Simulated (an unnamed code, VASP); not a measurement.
# Cross-check of ZrO2 between VASP and the unnamed code, part 2 of 2

Wanted: the spread between two codes on one cell, functional and k mesh. Of the first pair: The cell is taken from a series of runs on this material, whose earlier steps may have relaxed, scaled, displaced or heated it; both programs get it as it stands.

VASP 6.6.1 and the unnamed code.

So far: Set-up; VASP: relaxation of cell and atoms, LDA; the unnamed code: relaxation of cell and atoms, LDA; Comparison.

## Step 5: unnamed code: relaxation, LDA

Level of this step: the unnamed code beside VASP: Kohn-Sham DFT, plane waves, LDA (unnamed code).

The two programs are compared at the cell with which this relaxation starts, whose forces are those of its first step.

The structure compared here is the start of the unnamed-code relaxation; VASP solves that cell, so the two are compared at the walk's first step.

input.yaml

```yaml
crystal:
  lattice:
    - [3.4931894062, 0.0, 0.0]
    - [0.0, 3.4931894062, 0.0]
    - [0.0, 0.0, 4.9851270097]
  atoms:
    - { symbol: O, position: [0.0, 0.5, 0.2165635694] }
    - { symbol: O, position: [0.0, 0.5, 0.7165635694] }
    - { symbol: O, position: [0.5, 0.0, 0.2834364306] }
    - { symbol: O, position: [0.5, 0.0, 0.7834364306] }
    - { symbol: Zr, position: [0.0, 0.0, 0.0] }
    - { symbol: Zr, position: [0.5, 0.5, 0.5] }
kpoints:
  mp_grid: { grid: [8, 8, 6] }
hamiltonian:
  xc: lda
  pseudopotentials: { kind: paw, paw: { folder: soft_1 }, xc_functional: pbe }
scf:
  occupations: { method: fixed }
output:
  forces: true
  stress: true
  eigenvalues: true
relax:
  adjacent_minimum: "off"
  f_tol: 0.001
  max_steps: 60
  cell: { stress_tol: 0.01, fix: [volume] }
```

Run with:

```
$ dft run input.yaml --threads 8 --pin off --max-ram 16384MiB --backend cpu --events-out ev --progress --plain --runs-dir out
```

Numbers of over 12 decimals in the logs are rounded to 6 here.

What it wrote:

```text
[...]
Crystal: 6 atoms, lattice volume = 60.830 Å³
Basis set: ecut = 420 eV, 1213 PW (Γ)
Bands: 30, of which v1, the nominal top of the filled ones, is band 24 counted from 1 (23 counted from 0)
Symmetry: 16 space group operations
[...]
k-points: 60 of 384
[...]
cell:  # Å, volume = 60.8304 Å³
    - [3.496634, 0, 0.0]
    - [0, 3.496634, 0.0]
    - [0.0, 0.0, 4.975310]
  atoms:
    - { symbol: O, position: [0, 0.500000, 0.222136] }
    - { symbol: O, position: [0, 0.500000, 0.722136] }
    - { symbol: O, position: [0.500000, 0, 0.277864] }
    - { symbol: O, position: [0.500000, 0, 0.777864] }
    - { symbol: Zr, position: [0, 0, 0] }
    - { symbol: Zr, position: [0.500000, 0.500000, 0.500000] }
[key lines of the parts left out:]
SCF converged after 4 iterations
Free energy (F): -10387.081246 eV
Fermi energy:    12.720184 eV
P = ⅓ Tr σ = 14.9857 GPa (149.857 kbar)
```

The job ended after 7 s (8 threads of Arm Neoverse V1, shared host; peak memory 0.46 GiB).

## Step 6: VASP: single point, LDA, start cell, pair 2

The same cell, functional (in two slightly different forms) and mesh now go to VASP, with its own data sets.

INCAR

```
SYSTEM = ZrO2
PREC = Accurate
ENCUT = 520
EDIFF = 1E-06
NELM = 120
ISMEAR = 0
SIGMA = 0.01
LREAL = .FALSE.
ALGO = Normal
GGA = CA
NBANDS = 30
LASPH = .TRUE.
LORBIT = 11
LWAVE = .FALSE.
LCHARG = .FALSE.
ISIF = 2
GGA_COMPAT = .FALSE.
EFERMI = MIDGAP
KPAR = 2
```

POSCAR

```
ZrO2
1.0
    3.4931890000      0.0000000000      0.0000000000
    0.0000000000      3.4931890000      0.0000000000
    0.0000000000      0.0000000000      4.9851270000
O Zr
4 2
Direct
    0.0000000000      0.5000001431      0.2165635901
    0.0000000000      0.5000001431      0.7165634898
    0.5000001431      0.0000000000      0.2834365102
    0.5000001431      0.0000000000      0.7834364099
    0.0000000000      0.0000000000      0.0000000000
    0.5000001431      0.5000001431      0.5000001003
```

KPOINTS

```
Automatic mesh
0
Gamma
8 8 6
0 0 0
```

Potentials, in the order of the species: O and Zr_sv (LDA family, release 64).

Run with:

```
$ mpirun -np 2 vasp_std
```

What it wrote:

```text
[... set-up lines as in an earlier step ...]
 entering main loop
       N       E                     dE             d eps       ncg     rms          rms(c)
DAV:   1     0.443986802572E+03    0.44399E+03   -0.28018E+04  3600   0.166E+03
DAV:   2    -0.445351318390E+02   -0.48852E+03   -0.46977E+03  4748   0.445E+02
DAV:   3    -0.730270391427E+02   -0.28492E+02   -0.28351E+02  5328   0.104E+02
DAV:   4    -0.744286810382E+02   -0.14016E+01   -0.14003E+01  5198   0.184E+01
[...]
DAV:  12    -0.626194283511E+02    0.52192E-04   -0.23237E-04  4226   0.109E-01    0.186E-02
DAV:  13    -0.626194295272E+02   -0.11762E-05   -0.22538E-05  5110   0.313E-02    0.958E-03
DAV:  14    -0.626194294987E+02    0.28502E-07   -0.29391E-07  2580   0.418E-03
   1 F= -.62619429E+02 E0= -.62619429E+02  d E =0.000000E+00
```

Hardware: 2 MPI ranks of Intel Xeon Platinum 8488C (Sapphire Rapids), shared host.

Parts of OUTCAR (step 6):

```text
  Total        6.5835867      6.5835867      6.4001226      0.0000000      0.0000000      0.0000000
  in kB      173.4014583    173.4014583    168.5692999      0.0000000      0.0000000      0.0000000
  external PRESSURE =     171.7907389 kB  Pullay stress =       0.0000000 kB

 POSITION                                       TOTAL-FORCE (eV/Angst)
 -----------------------------------------------------------------------------------
      0.00000      1.74659      1.07960         0.000000      0.000000      0.116435
      0.00000      1.74659      3.57216        -0.000000      0.000000      0.116435
      1.74659      0.00000      1.41297        -0.000000      0.000000     -0.116435
      1.74659      0.00000      3.90553         0.000000      0.000000     -0.116435
      0.00000      0.00000      0.00000         0.000000      0.000000      0.000000
      1.74659      1.74659      2.49256        -0.000000      0.000000      0.000000
 -----------------------------------------------------------------------------------
    total drift:                               -0.001882     -0.001882     -0.000775

  FREE ENERGIE OF THE ION-ELECTRON SYSTEM (eV)
  ---------------------------------------------------
  free  energy   TOTEN  =       -62.6194294987 eV

  energy  without entropy=      -62.6194294987  energy(sigma->0) =      -62.61942950

[... 1 part as in an earlier step ...]

[... 2 further parts left out ...]
[key lines of the parts left out:]
E-fermi :   9.4099
```

The run ends at a pressure of 17.18 GPa, with forces up to 0.12 eV/Å.

## Step 7: Comparison

What differs besides the data sets and the points named for the pairs above, as far as they apply: the cutoff is 420 eV in the unnamed code and 520 eV in VASP. Total energies have different zeros and are not compared.

Forces (eV/Å; atoms numbered as in POSCAR):

| atom | unnamed code x, y, z | VASP x, y, z |
| --- | --- | --- |
| O1 | 0.000, 0.000, 0.080 | 0.000, 0.000, 0.116 |
| O2 | 0.000, 0.000, 0.080 | 0.000, 0.000, 0.116 |
| O3 | 0.000, 0.000, -0.080 | 0.000, 0.000, -0.116 |
| O4 | 0.000, 0.000, -0.080 | 0.000, 0.000, -0.116 |
| Zr5 | 0.000, 0.000, 0.000 | 0.000, 0.000, 0.000 |
| Zr6 | 0.000, 0.000, 0.000 | 0.000, 0.000, 0.000 |

The forces differ by 17 meV/Å r.m.s., which is 30.9 % of the r.m.s. force of 0.055 eV/Å (both taken over all components).

## Step 8: unnamed code: relaxation, LDA

The two programs are compared at the cell with which this relaxation starts, whose forces are those of its first step. The cell compared in this pair holds 63.42 Å³, against 60.83 Å³ for the pair before.

The structure compared here is the start of the unnamed-code relaxation; VASP solves that cell, so the two are compared at the walk's first step.

input.yaml, the sections that differ from step 5:

```yaml
crystal:
  lattice:
    - [3.533650127, 0.0, 0.0]
    - [0.0, 3.533650127, 0.0]
    - [0.0, 0.0, 5.0789229508]
  atoms:
    - { symbol: O, position: [0.0, 0.5, 0.206559696] }
    - { symbol: O, position: [0.0, 0.5, 0.706559696] }
    - { symbol: O, position: [0.5, 0.0, 0.293440304] }
    - { symbol: O, position: [0.5, 0.0, 0.793440304] }
    - { symbol: Zr, position: [0.0, 0.0, 0.0] }
    - { symbol: Zr, position: [0.5, 0.5, 0.5] }
# kpoints, hamiltonian, scf, output, relax: as in step 5
```

Run with:

```
$ dft run input.yaml --threads 8 --pin off --max-ram 16384MiB --backend cpu --events-out ev --progress --plain --runs-dir out
```

What it wrote:

```text
[...]
Crystal: 6 atoms, lattice volume = 63.419 Å³
Basis set: ecut = 420 eV, 1245 PW (Γ)
Bands: 30, of which v1, the nominal top of the filled ones, is band 24 counted from 1 (23 counted from 0)
Symmetry: 16 space group operations
[...]
k-points: 60 of 384
[...]
cell:  # Å, volume = 63.4189 Å³
    - [3.538101, 0, 0.0]
    - [0, 3.538101, 0.0]
    - [0.0, 0.0, 5.066153]
  atoms:
    - { symbol: O, position: [0, 0.5, 0.211427] }
    - { symbol: O, position: [0, 0.5, 0.711427] }
    - { symbol: O, position: [0.5, 0, 0.288573] }
    - { symbol: O, position: [0.5, 0, 0.788573] }
    - { symbol: Zr, position: [0, 0, 0] }
    - { symbol: Zr, position: [0.5, 0.5, 0.5] }
[key lines of the parts left out:]
SCF converged after 4 iterations
Free energy (F): -10387.234149 eV
Fermi energy:    11.859986 eV
P = ⅓ Tr σ = 4.3737 GPa (43.737 kbar)
```

It took 7.5 s on 8 threads of Arm Neoverse V1, shared host; peak memory 0.47 GiB.

## Step 9: VASP: single point, LDA, start cell, pair 3

The same cell, functional (in two slightly different forms) and mesh now go to VASP, with its own data sets.

INCAR is that of step 6.

POSCAR

```
ZrO2
1.0
    3.5336500000      0.0000000000      0.0000000000
    0.0000000000      3.5336500000      0.0000000000
    0.0000000000      0.0000000000      5.0789230000
O Zr
4 2
Direct
    0.0000000000      0.5000000000      0.2065597372
    0.0000000000      0.5000000000      0.7065596387
    0.5000000000      0.0000000000      0.2934403613
    0.5000000000      0.0000000000      0.7934402628
    0.0000000000      0.0000000000      0.0000000000
    0.5000000000      0.5000000000      0.4999999016
```

KPOINTS is that of step 6.

Run with:

```
$ mpirun -np 2 vasp_std
```

What it wrote:

```text
[... set-up lines as in an earlier step ...]
 entering main loop
       N       E                     dE             d eps       ncg     rms          rms(c)
DAV:   1     0.438586977039E+03    0.43859E+03   -0.27729E+04  3600   0.165E+03
DAV:   2    -0.456331203772E+02   -0.48422E+03   -0.46642E+03  4720   0.443E+02
DAV:   3    -0.732176050499E+02   -0.27584E+02   -0.27462E+02  5310   0.102E+02
DAV:   4    -0.745795968940E+02   -0.13620E+01   -0.13606E+01  5244   0.181E+01
[...]
DAV:  12    -0.627857678466E+02    0.79935E-04   -0.33148E-04  4166   0.127E-01    0.173E-02
DAV:  13    -0.627857694442E+02   -0.15976E-05   -0.28583E-05  5124   0.349E-02    0.890E-03
DAV:  14    -0.627857694292E+02    0.15051E-07   -0.31567E-07  2580   0.397E-03
   1 F= -.62785769E+02 E0= -.62785769E+02  d E =0.000000E+00
```

OUTCAR, selected parts (step 9):

```text
  Total        2.6917418      2.6917418      2.4100999      0.0000000      0.0000000      0.0000000
  in kB       68.0025654     68.0025654     60.8873296      0.0000000      0.0000000      0.0000000
  external PRESSURE =      65.6308201 kB  Pullay stress =       0.0000000 kB

 POSITION                                       TOTAL-FORCE (eV/Angst)
 -----------------------------------------------------------------------------------
      0.00000      1.76683      1.04910         0.000000      0.000000      0.135981
      0.00000      1.76683      3.58856         0.000000      0.000000      0.135981
      1.76683      0.00000      1.49036        -0.000000      0.000000     -0.135981
      1.76683      0.00000      4.02982         0.000000      0.000000     -0.135981
      0.00000      0.00000      0.00000         0.000000     -0.000000      0.000000
      1.76683      1.76683      2.53946        -0.000000      0.000000      0.000000
 -----------------------------------------------------------------------------------
    total drift:                                0.000000     -0.000000      0.000789

  FREE ENERGIE OF THE ION-ELECTRON SYSTEM (eV)
  ---------------------------------------------------
  free  energy   TOTEN  =       -62.7857694292 eV

  energy  without entropy=      -62.7857694292  energy(sigma->0) =      -62.78576943

[... 1 part as in an earlier step ...]

[... 2 further parts left out ...]
[key lines of the parts left out:]
E-fermi :   8.8191
```

The run ends at a pressure of 6.56 GPa, with forces up to 0.14 eV/Å.

## Step 10: Differences

Forces (eV/Å; atoms numbered as in POSCAR):

| atom | unnamed code x, y, z | VASP x, y, z |
| --- | --- | --- |
| O1 | 0.000, 0.000, 0.095 | 0.000, 0.000, 0.136 |
| O2 | 0.000, 0.000, 0.095 | 0.000, 0.000, 0.136 |
| O3 | 0.000, 0.000, -0.095 | 0.000, 0.000, -0.136 |
| O4 | 0.000, 0.000, -0.095 | 0.000, 0.000, -0.136 |
| Zr5 | 0.000, 0.000, 0.000 | 0.000, 0.000, 0.000 |
| Zr6 | 0.000, 0.000, 0.000 | 0.000, 0.000, 0.000 |

The forces differ by 19 meV/Å r.m.s., which is 29.9 % of the r.m.s. force of 0.064 eV/Å (both taken over all components).

## Step 11: Summary of results

| Property | Result |
| --- | --- |
| difference in volume (relaxation of cell and atoms, LDA) | -0.085 % |
| r.m.s. force difference (single point, LDA, start cell, pair 2) | 17 meV/Å |
| r.m.s. force difference (single point, LDA, start cell, pair 3) | 19 meV/Å |

**Reading.** The r.m.s. force difference is 19 meV/Å (single point, LDA, start cell, pair 3), beyond the 12 meV/Å picked in this series as the mark of a large difference. What causes the difference of the single point, LDA, start cell, pair 2 pair stays open here. What causes the difference of the single point, LDA, start cell, pair 3 pair stays open here. 12 further pairs of this series are not shown here. Such differences can come from data sets, numerical settings and the points named under the comparisons, not from the functional's error against experiment.

[Lines on the potential files, build, host, timing and source positions are cut from VASP's logs without a mark.]

[Logs are printed without paths, hosts, clocks, repeated set-up lines and the standing remarks that a program may print on its own settings, such as how far it seeks lower states.]

[Hosts, paths, dates, database ids (printed as entryN), source tags and the programs' standing remarks are cut or masked in the printed files.]

[VASP runs that did not converge can be left out without a line of their own.]
